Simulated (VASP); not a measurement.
# Band-edge properties of CuCl (R3m), part 9 of 9

Wanted: where the band edges of CuCl lie, how heavy the carriers are and how strain moves the gap. The start is a computed cell from the Materials Project.

VASP 6.6.1, plane waves and PAW; the level of theory is named at each step.

So far, least gap on mesh and path (eV): step 3 (bands on a dense mesh) 0.439; step 10 (bands of the strained cell, strain hydrostatic -0.5 %) 0.468; step 12 (bands of the strained cell, strain hydrostatic 0.5 %) 0.411; step 16 (bands of the strained cell, strain along x 0.5 %) 0.427; step 20 (bands of the strained cell) 0.427.

**24. Bands of the strained cell**

Level of this step: LDA; plane waves and PAW (Cu, Cl) (VASP).

The input, INCAR:

```
SYSTEM = CuCl
PREC = Accurate
ENCUT = 400
EDIFF = 1E-06
NELM = 100
ISMEAR = 0
SIGMA = 0.02
LREAL = .FALSE.
ALGO = Normal
GGA = CA
NBANDS = 21
LASPH = .TRUE.
LORBIT = 11
LWAVE = .FALSE.
LCHARG = .FALSE.
KPAR = 4
ISIF = 2
```

The input, POSCAR:

```
CuCl
1.0
    1.9171590450      1.1068722900      3.0839028000
   -1.9171590450      1.1068722900      3.0839028000
    0.0000000000     -2.2137445810      3.0839028000
Cu Cl
1 1
Direct
    0.9902797573      0.9902797573      0.9902797573
    0.2427202427      0.2427202427      0.2427202427
```

The input, KPOINTS:

```
Automatic mesh
0
Gamma
10 10 10
0 0 0
```

The input, KPOINTS_OPT:

```
Line mode
16
Line-mode
Reciprocal
  0.00000000   0.00000000   0.00000000 GAMMA
  0.50000000   0.00000000   0.00000000 L

  0.50000000   0.00000000   0.00000000 L
  0.50000000   0.25254872  -0.25254872 B1

  0.74745128   0.50000000   0.25254872 B
  0.50000000   0.50000000   0.50000000 Z

  0.50000000   0.50000000   0.50000000 Z
  0.00000000   0.00000000   0.00000000 GAMMA

  0.00000000   0.00000000   0.00000000 GAMMA
  0.37627436   0.00000000  -0.37627436 X

  0.62372564   0.37627436   0.00000000 Q
  0.50000000   0.50000000   0.00000000 F

  0.50000000   0.50000000   0.00000000 F
  0.62372564   0.62372564   0.25254872 P1

  0.62372564   0.62372564   0.25254872 P1
  0.50000000   0.50000000   0.50000000 Z

  0.50000000   0.00000000   0.00000000 L
  0.74745128   0.37627436   0.37627436 P
```

The projector-augmented-wave data sets are Cu and Cl (LDA family, release 64).

Command:

```
mpirun -np 4 vasp_std
```

Output:

```text
[... set-up lines as in an earlier step ...]
 entering main loop
       N       E                     dE             d eps       ncg     rms          rms(c)
DAV:   1     0.108130200009E+03    0.10813E+03   -0.67600E+03  5144   0.877E+02
DAV:   2     0.172705027407E+01   -0.10640E+03   -0.93366E+02  5234   0.215E+02
DAV:   3    -0.776096558510E+01   -0.94880E+01   -0.92347E+01  6026   0.648E+01
DAV:   4    -0.795815905866E+01   -0.19719E+00   -0.19678E+00  5790   0.884E+00
[...]
DAV:  10    -0.772868083355E+01   -0.86364E-05   -0.30025E-04  7022   0.240E-01    0.221E-02
DAV:  11    -0.772868524559E+01   -0.44120E-05   -0.12625E-05  6929   0.272E-02    0.953E-03
DAV:  12    -0.772868503778E+01    0.20781E-06   -0.15149E-07  3725   0.945E-03
   1 F= -.77286850E+01 E0= -.77286850E+01  d E =-.220563E-31
 Start KPOINTS_OPT (optional k-point list driver)
k-point batch [1-116\144]
       N       E                     dE             ncg
DAV:   1     0.123954339737E+05   -0.40163E+05     5196
DAV:   2    -0.190229532469E+03   -0.12586E+05     5215
DAV:   3    -0.131926890940E+04   -0.11290E+04     5947
DAV:   4    -0.134338250642E+04   -0.24114E+02     5721
[...]
DAV:   8    -0.134397348148E+04   -0.21429E-04     4705
DAV:   9    -0.134397348252E+04   -0.10496E-05     3962
DAV:  10    -0.134397348276E+04   -0.23611E-06     3696
k-point batch [117-144\144]
       N       E                     dE             ncg
DAV:   1     0.460874966620E+05   -0.12583E+05     1262
DAV:   2     0.430406592379E+05   -0.30468E+04     1249
DAV:   3     0.427486528575E+05   -0.29201E+03     1440
DAV:   4     0.427424340236E+05   -0.62188E+01     1407
DAV:   5     0.427422930753E+05   -0.14095E+00     1555
DAV:   6     0.427422885461E+05   -0.45292E-02     1518
DAV:   7     0.427422883817E+05   -0.16436E-03     1538
DAV:   8     0.427422883752E+05   -0.65872E-05     1200
DAV:   9     0.427422883749E+05   -0.24380E-06      966
```

The job ended after 81 s (4 MPI ranks of AMD EPYC 7R43, shared host; peak memory 0.69 GiB).

Parts of OUTCAR (step 24):

```text
  Total       -1.5816257     -1.5816257     -1.3974817     -0.0000000      0.0000000      0.0000000
  in kB      -64.5366941    -64.5366941    -57.0228771     -0.0000000      0.0000000      0.0000000
  external PRESSURE =     -62.0320885 kB  Pullay stress =       0.0000000 kB

 POSITION                                       TOTAL-FORCE (eV/Angst)
 -----------------------------------------------------------------------------------
      0.00000     -0.00000      9.16178         0.000000      0.000000     -0.002614
      0.00000     -0.00000      2.24558         0.000000     -0.000000      0.002614
 -----------------------------------------------------------------------------------
    total drift:                               -0.000000      0.000000     -0.000063

  FREE ENERGIE OF THE ION-ELECTRON SYSTEM (eV)
  ---------------------------------------------------
  free  energy   TOTEN  =        -7.7286850378 eV

  energy  without entropy=       -7.7286850378  energy(sigma->0) =       -7.72868504

[... 2 parts as in an earlier step ...]

[... 1 further part left out ...]
[key lines of the parts left out:]
E-fermi :   3.7839
```

The run ends at a pressure of -6.20 GPa, with forces up to 0.0026 eV/Å.

**25. Deformation of the gap**

This step: gap under strain, LDA; plane waves and PAW (VASP 6.6.1).

The slopes are differences of the gaps above.

No new run; the numbers come from the runs before.

Linear strain along the axis, or along all three, without spin-orbit coupling; gaps are the least on mesh and path; a direction without two finished runs is left out; the two slopes differ by curvature, or where strain splits an edge or moves it to another point. Gap under strain:

```csv
strain,gap at -0.5 % (eV),gap unstrained (eV),gap at +0.5 % (eV),slope under compression (eV per unit strain),slope under tension (eV per unit strain)
hydrostatic,0.4676,0.4385,0.4108,-5.82,-5.54
along x,0.4487,0.4385,0.4274,-2.04,-2.22
along y,0.4487,0.4385,0.4273,-2.04,-2.24
along z,0.4457,0.4385,0.4328,-1.44,-1.14
```

**26. Orbitals for bands with HSE06**

This step: PBE; plane waves and PAW (Cu, Cl) (VASP 6.6.1).

The hybrid starts from PBE orbitals, which saves many expensive cycles.

The input, INCAR:

```
SYSTEM = CuCl
PREC = Accurate
ENCUT = 400
EDIFF = 1E-05
NELM = 100
ISMEAR = 0
SIGMA = 0.02
LREAL = .FALSE.
ALGO = Normal
GGA = PE
NBANDS = 15
LASPH = .TRUE.
LORBIT = 11
LWAVE = .TRUE.
LCHARG = .FALSE.
KPAR = 4
```

The input, POSCAR:

```
CuCl
1.0
    1.9171590450      1.1068722900      3.0685600000
   -1.9171590450      1.1068722900      3.0685600000
    0.0000000000     -2.2137445810      3.0685600000
Cu Cl
1 1
Direct
    0.9896649830      0.9896649830      0.9896649830
    0.2433350170      0.2433350170      0.2433350170
```

The input, KPOINTS:

```
Automatic mesh
0
Gamma
6 6 6
0 0 0
```

Command:

```
mpirun -np 4 vasp_std
```

Output:

```text
[banner, memory and clock lines left out]
running    4 mpi-ranks, on    1 nodes
 distrk:  each k-point on    1 cores,    4 groups
 distr:  one band on    1 cores,    1 groups

 POSCAR found type information on POSCAR CuCl
 POSCAR found :  2 types and       2 ions
|                                                                             |
|               ----> ADVICE to this user running VASP <----                  |
|                                                                             |
|     You enforced a specific xc type in the INCAR file but a different       |
|     [... a line on the potential file left out ...]
|     I HOPE YOU KNOW WHAT YOU ARE DOING!                                     |
|                                                                             |

 LDA part: xc-table for (Slater+PW92), standard interpolation
 POSCAR, INCAR and KPOINTS ok, starting setup
 FFT: planning ... GRIDC
 FFT: planning ... GRID_SOFT
 FFT: planning ... GRID
 WAVECAR not read
 entering main loop
       N       E                     dE             d eps       ncg     rms          rms(c)
DAV:   1     0.105280790798E+03    0.10528E+03   -0.74121E+03   960   0.125E+03
DAV:   2     0.150368793748E+01   -0.10378E+03   -0.94723E+02  1023   0.249E+02
DAV:   3    -0.631824279858E+01   -0.78219E+01   -0.77172E+01  1275   0.752E+01
DAV:   4    -0.652327445663E+01   -0.20503E+00   -0.20487E+00  1144   0.118E+01
DAV:   5    -0.653215532360E+01   -0.88809E-02   -0.88803E-02  1435   0.270E+00    0.546E+00
DAV:   6    -0.640155783761E+01    0.13060E+00   -0.10208E+00  1226   0.287E+01    0.327E+00
DAV:   7    -0.634678237084E+01    0.54775E-01   -0.40713E-01  1121   0.168E+01    0.231E+00
DAV:   8    -0.634168989813E+01    0.50925E-02   -0.12487E-02  1608   0.213E+00    0.794E-01
DAV:   9    -0.634142597717E+01    0.26392E-03   -0.35402E-03  1405   0.139E+00    0.574E-02
DAV:  10    -0.634143440346E+01   -0.84263E-05   -0.44197E-04  1566   0.440E-01    0.306E-02
DAV:  11    -0.634147701929E+01   -0.42616E-04   -0.76973E-05  1167   0.864E-02    0.876E-03
DAV:  12    -0.634147741998E+01   -0.40069E-06   -0.15297E-06   851   0.157E-02
   1 F= -.63414774E+01 E0= -.63414774E+01  d E =-.297745E-27
 writing wavefunctions
```

Run time: 14 s. Hardware: 4 MPI ranks; peak memory 0.48 GiB; 51 s of CPU time.

From OUTCAR (step 26):

```text
   k-points           NKPTS =     32   k-points in BZ     NKDIM =     32   number of bands    NBANDS=     15

   NELECT =      18.0000    total number of electrons

 E-fermi :   4.2363

 k-point     1 :       0.0000    0.0000    0.0000
  band No.  band energies     occupation
    ...
      5       2.5574      2.00000
      6       2.5574      2.00000
      7       4.0608      2.00000
      8       4.0890      2.00000
      9       4.0890      2.00000
     10       4.6660      0.00000
     11      10.7395      0.00000
     12      10.7395      0.00000
     13      11.0364      0.00000
     14      15.8196      0.00000
    ...

  Total        0.0888230      0.0888230      0.2861275     -0.0000000     -0.0000000     -0.0000000
  in kB        3.6424560      3.6424560     11.7335309     -0.0000000     -0.0000000     -0.0000000
  external PRESSURE =       6.3394810 kB  Pullay stress =       0.0000000 kB

 POSITION                                       TOTAL-FORCE (eV/Angst)
 -----------------------------------------------------------------------------------
      0.00000     -0.00000      9.11054         0.000000      0.000000     -0.015956
      0.00000     -0.00000      2.24006         0.000000     -0.000000      0.015956
 -----------------------------------------------------------------------------------
    total drift:                               -0.000000      0.000000     -0.000580

  FREE ENERGIE OF THE ION-ELECTRON SYSTEM (eV)
  ---------------------------------------------------
  free  energy   TOTEN  =        -6.3414774200 eV

  energy  without entropy=       -6.3414774200  energy(sigma->0) =       -6.34147742

[... 6 parts as in an earlier step ...]

[... 10 further parts left out ...]
```

The PAW data sets were made with LDA, a small mismatch for this functional.

Numbers from this step:

* bands: 15
* irreducible k-points: 32
* free energy (TOTEN): -6.341 eV
* Fermi energy: 4.236 eV
* pressure: 0.6339 GPa
* gap on the k-mesh: 0.577 eV
* least direct gap on the k-mesh: 0.577 eV

At this level the gap is 0.58 eV on the k-mesh of the self-consistent run, which can miss the band edges.

**27. Bands with HSE06**

This step: HSE06; plane waves and PAW (Cu, Cl) (VASP 6.6.1).

A quarter of screened exact exchange corrects much of the semilocal gap error; its cost forces a coarser mesh.

The input, INCAR:

```
SYSTEM = CuCl
PREC = Accurate
ENCUT = 400
EDIFF = 1E-06
NELM = 100
ISMEAR = 0
SIGMA = 0.02
LREAL = .FALSE.
ALGO = Normal
LHFCALC = .TRUE.
AEXX = 0.25
GGA = PE
HFSCREEN = 0.2
LASPH = .TRUE.
NBANDS = 15
PRECFOCK = Fast
LORBIT = 11
LWAVE = .FALSE.
LCHARG = .FALSE.
KPAR = 4
ISIF = 2
```

POSCAR is that of step 26.

KPOINTS is that of step 26.

The input, KPOINTS_OPT:

```
Line mode
8
Line-mode
Reciprocal
  0.00000000   0.00000000   0.00000000 GAMMA
  0.50000000   0.00000000   0.00000000 L

  0.50000000   0.00000000   0.00000000 L
  0.50000000   0.25340969  -0.25340969 B1

  0.74659031   0.50000000   0.25340969 B
  0.50000000   0.50000000   0.50000000 Z

  0.50000000   0.50000000   0.50000000 Z
  0.00000000   0.00000000   0.00000000 GAMMA

  0.00000000   0.00000000   0.00000000 GAMMA
  0.37670484   0.00000000  -0.37670484 X

  0.62329516   0.37670484   0.00000000 Q
  0.50000000   0.50000000   0.00000000 F

  0.50000000   0.50000000   0.00000000 F
  0.62329516   0.62329516   0.25340969 P1

  0.62329516   0.62329516   0.25340969 P1
  0.50000000   0.50000000   0.50000000 Z

  0.50000000   0.00000000   0.00000000 L
  0.74659031   0.37670484   0.37670484 P
```

The run starts from files that an earlier step left in the folder.

Command:

```
mpirun -np 4 vasp_std
```

Output:

```text
[banner, memory and clock lines left out]
running    4 mpi-ranks, on    1 nodes
 distrk:  each k-point on    1 cores,    4 groups
 distr:  one band on    1 cores,    1 groups

 POSCAR found type information on POSCAR CuCl
 POSCAR found :  2 types and       2 ions
 [... a notice as in an earlier step ...]

 LDA part: xc-table for (Slater+PW92), standard interpolation
 found WAVECAR, reading the header
 POSCAR, INCAR and KPOINTS ok, starting setup
 FFT: planning ... GRIDC
 FFT: planning ... GRID_SOFT
 FFT: planning ... GRID
 reading WAVECAR
 the WAVECAR file was read successfully
 initial charge from wavefunction
 entering main loop
       N       E                     dE             d eps       ncg     rms          rms(c)
DAV:   1    -0.763727190868E+01   -0.76373E+01   -0.50862E-01  1244   0.270E+01    0.190E+00
DAV:   2    -0.755921687778E+01    0.78055E-01   -0.46547E-01  1037   0.245E+01    0.599E-01
DAV:   3    -0.756853041866E+01   -0.93135E-02   -0.20828E-02  1277   0.136E+00    0.413E-01
DAV:   4    -0.756775122513E+01    0.77919E-03   -0.50014E-03  1247   0.233E+00    0.255E-01
DAV:   5    -0.756782505558E+01   -0.73830E-04   -0.81462E-04  1491   0.475E-01    0.195E-01
DAV:   6    -0.756781947969E+01    0.55759E-05   -0.54243E-05  1348   0.242E-01    0.120E-01
DAV:   7    -0.756781864342E+01    0.83626E-06   -0.18893E-05  1493   0.700E-02    0.726E-02
DAV:   8    -0.756781932848E+01   -0.68505E-06   -0.19166E-06  1135   0.165E-02
   1 F= -.75678193E+01 E0= -.75678193E+01  d E =-.167122E-19
 Start KPOINTS_OPT (optional k-point list driver)
k-point batch [1-32\72]
       N       E                     dE             ncg
DAV:   1     0.338369770077E+04   -0.10104E+05      968
DAV:   2    -0.600307520243E+03   -0.39840E+04     1023
DAV:   3    -0.941616861130E+03   -0.34131E+03     1170
DAV:   4    -0.952912329237E+03   -0.11295E+02     1366
DAV:   5    -0.953200644891E+03   -0.28832E+00     1465
DAV:   6    -0.953212257974E+03   -0.11613E-01     1553
DAV:   7    -0.953212591984E+03   -0.33401E-03     1442
DAV:   8    -0.953212599288E+03   -0.73038E-05     1162
DAV:   9    -0.953212599720E+03   -0.43183E-06     1103
[...]
k-point batch [65-72\72]
       N       E                     dE             ncg
DAV:   1     0.151794688056E+05   -0.38521E+04      254
DAV:   2     0.141798646095E+05   -0.99960E+03      268
DAV:   3     0.141082433731E+05   -0.71621E+02      303
DAV:   4     0.141060112414E+05   -0.22321E+01      339
DAV:   5     0.141059327603E+05   -0.78481E-01      369
DAV:   6     0.141059289496E+05   -0.38108E-02      369
DAV:   7     0.141059288243E+05   -0.12523E-03      377
DAV:   8     0.141059288224E+05   -0.19383E-05      281
DAV:   9     0.141059288223E+05   -0.12030E-06      274
```

Elapsed: 39 min, on 4 MPI ranks; peak memory 1 GiB.

From OUTCAR (step 27):

```text
   k-points           NKPTS =     32   k-points in BZ     NKDIM =    216   number of bands    NBANDS=     15

   NELECT =      18.0000    total number of electrons

  exchange ACFDT corr.  =         0.00000000  see jH, gK, PRB 81, 115126

 E-fermi :   2.9409

 k-point     1 :       0.0000    0.0000    0.0000
  band No.  band energies     occupation
    ...
      5       0.9298      2.00000
      6       0.9298      2.00000
      7       2.7907      2.00000
      8       2.8203      2.00000
      9       2.8203      2.00000
     10       5.2025      0.00000
     11      11.4094      0.00000
     12      11.4094      0.00000
     13      11.7261      0.00000
     14      16.6153      0.00000
    ...

  Total        0.1347152      0.1347152      0.3185233      0.0000000     -0.0000000     -0.0000000
  in kB        5.5244050      5.5244050     13.0620163      0.0000000     -0.0000000     -0.0000000
  external PRESSURE =       8.0369421 kB  Pullay stress =       0.0000000 kB

 POSITION                                       TOTAL-FORCE (eV/Angst)
 -----------------------------------------------------------------------------------
      0.00000     -0.00000      9.11054         0.000000      0.000000     -0.012673
      0.00000     -0.00000      2.24006         0.000000     -0.000000      0.012673
 -----------------------------------------------------------------------------------
    total drift:                               -0.000131      0.000203     -0.000386

  FREE ENERGIE OF THE ION-ELECTRON SYSTEM (eV)
  ---------------------------------------------------
  free  energy   TOTEN  =        -7.5678193285 eV

  energy  without entropy=       -7.5678193285  energy(sigma->0) =       -7.56781933

[... 7 parts as in an earlier step ...]

[... 9 further parts left out ...]
```

Numbers from this step:

- SCF cycles: 8
- free energy (TOTEN): -7.568 eV
- Fermi energy: 2.941 eV
- pressure: 0.8037 GPa
- least gap on mesh and path: 2.381 eV
- least direct gap on mesh and path: 2.382 eV

The electronic bands at the labelled points (eV, zero at the valence-band top; v1 is the highest filled band, c1 the lowest empty one):

```
          point     v4     v3     v2     v1    c1    c2     c3     c4
              Γ  -1.89  -0.03   0.00   0.00  2.38  8.59   8.59   8.91
0.57 of the way  -1.88  -1.24  -0.42  -0.39  4.37  7.99   9.23   9.34
              L  -1.81  -1.76  -0.73  -0.66  4.88  8.73   9.12   9.15
0.57 of the way  -1.86  -1.68  -1.30  -0.90  6.57  7.22   8.95  10.58
             B1  -1.98  -1.69  -1.51  -1.05  6.74  7.51   9.37   9.67
      jump to B  -1.98  -1.69  -1.51  -1.05  6.74  7.51   9.37   9.67
0.57 of the way  -1.83  -1.68  -1.05  -0.83  5.80  7.51   9.15   9.89
              Z  -1.81  -1.74  -0.67  -0.67  4.75  8.87   8.95   8.95
0.57 of the way  -1.90  -0.87  -0.24  -0.24  3.80  8.10   9.07   9.07
              Γ  -1.89  -0.03   0.00   0.00  2.38  8.59   8.59   8.91
0.43 of the way  -1.85  -0.99  -0.75  -0.25  4.49  7.89   8.87   9.49
              X  -1.82  -1.69  -1.36  -1.14  6.01  7.13  10.02  11.41
      jump to Q  -1.82  -1.69  -1.36  -1.14  6.01  7.13  10.02  11.41
0.57 of the way  -1.75  -1.73  -1.37  -1.35  5.28  6.61  10.63  12.70
              F  -1.71  -1.65  -1.43  -1.42  5.03  6.46  10.84  13.31
0.43 of the way  -1.74  -1.73  -1.37  -1.35  5.25  6.67  10.62  12.59
             P1  -1.83  -1.66  -1.33  -1.14  5.89  7.29   9.95  11.26
0.43 of the way  -1.84  -1.66  -1.12  -0.88  5.94  7.39   9.36   9.93
              Z  -1.81  -1.74  -0.67  -0.67  4.75  8.87   8.95   8.95
      jump to L  -1.81  -1.76  -0.73  -0.66  4.88  8.73   9.12   9.15
0.57 of the way  -1.86  -1.68  -1.10  -0.91  6.08  7.45   9.27  10.11
              P  -1.83  -1.66  -1.33  -1.14  5.89  7.29   9.95  11.26
```

Of the projections kept (Cu, Cl), the largest for each band there; the rest of the weight can lie on other orbitals:

```
point       v4       v3       v2       v1       c1       c2       c3       c4
    Γ  Cu 1.00  Cu 0.73  Cu 0.74  Cu 0.74  Cu 0.59  Cu 0.99  Cu 0.99  Cu 1.00
    L  Cu 1.00  Cu 0.99  Cu 0.81  Cu 0.80  Cu 0.76  Cl 0.72  Cu 0.95  Cu 0.93
   B1  Cu 0.99  Cu 0.99  Cu 0.99  Cu 0.92  Cu 0.59  Cu 0.66  Cu 0.73  Cu 0.58
    B  Cu 0.99  Cu 0.99  Cu 0.99  Cu 0.92  Cu 0.59  Cu 0.66  Cu 0.73  Cu 0.58
    Z  Cu 1.00  Cu 0.99  Cu 0.81  Cu 0.81  Cu 0.78  Cl 0.72  Cu 0.95  Cu 0.95
    Γ  Cu 1.00  Cu 0.73  Cu 0.74  Cu 0.74  Cu 0.59  Cu 0.99  Cu 0.99  Cu 1.00
```

At this level the gap is 2.38 eV.

On this path the gap is direct, 2.38 eV, with the valence top at Γ and the conduction bottom at Γ.

**28. Outcome**

```json
{"gap, LDA": "0.439 eV", "gap with spin-orbit coupling": "0.383 eV", "gap, HSE06 without spin-orbit coupling": "2.38 eV", "electron masses, over the table's valid entries, with spin-orbit coupling": "0.18 to 0.21 electron masses", "hole masses, over the table's valid entries, with spin-orbit coupling": "0.56 to 1.1 electron masses", "mean electronic dielectric constant (mesh untested; at a direct gap this small it can come out too large)": "6.02"}
```

In words: In this R3m structure the LDA gap is 0.44 eV and direct. Spin-orbit coupling changes the gap by -56 meV on the same mesh. HSE06, on a coarser mesh, gives 2.38 eV, 1.94 eV more. Along x and y spin-orbit coupling splits an edge linearly in k, so no single mass describes it there; the table's values are means over the split pair. For the other bands and directions, the masses of the two step lengths differ by up to 9 %, so those bands are near parabolic there; other directions were not tested. The strain series leaves spin-orbit coupling out, which changes how the degenerate or nearly degenerate top splits under uniaxial strain, so those slopes would differ with it. Stretching all axes by 0.5 % moves the gap by -28 meV. Where a small direct gap sets a mass, a semilocal functional that makes the gap too small makes the mass too light; phonons, excitons and temperature are left out.

[Lines on the potential files, build, host, timing and source positions are cut from VASP's logs without a mark.]

[Logs are printed without paths, hosts, clocks, repeated set-up lines and the standing remarks that a program may print on its own settings, such as how far it seeks lower states.]

[Hosts, paths, dates, database ids (printed as entryN), source tags and the programs' standing remarks are cut or masked in the printed files.]

[In band tables of VASP the shares of atoms and orbitals are scaled to a sum of 1 inside the atoms' spheres.]

[Gaps and slopes under strain along one axis are those of the sampled path and mesh points; where strain splits equal valleys, another of them can be the edge.]
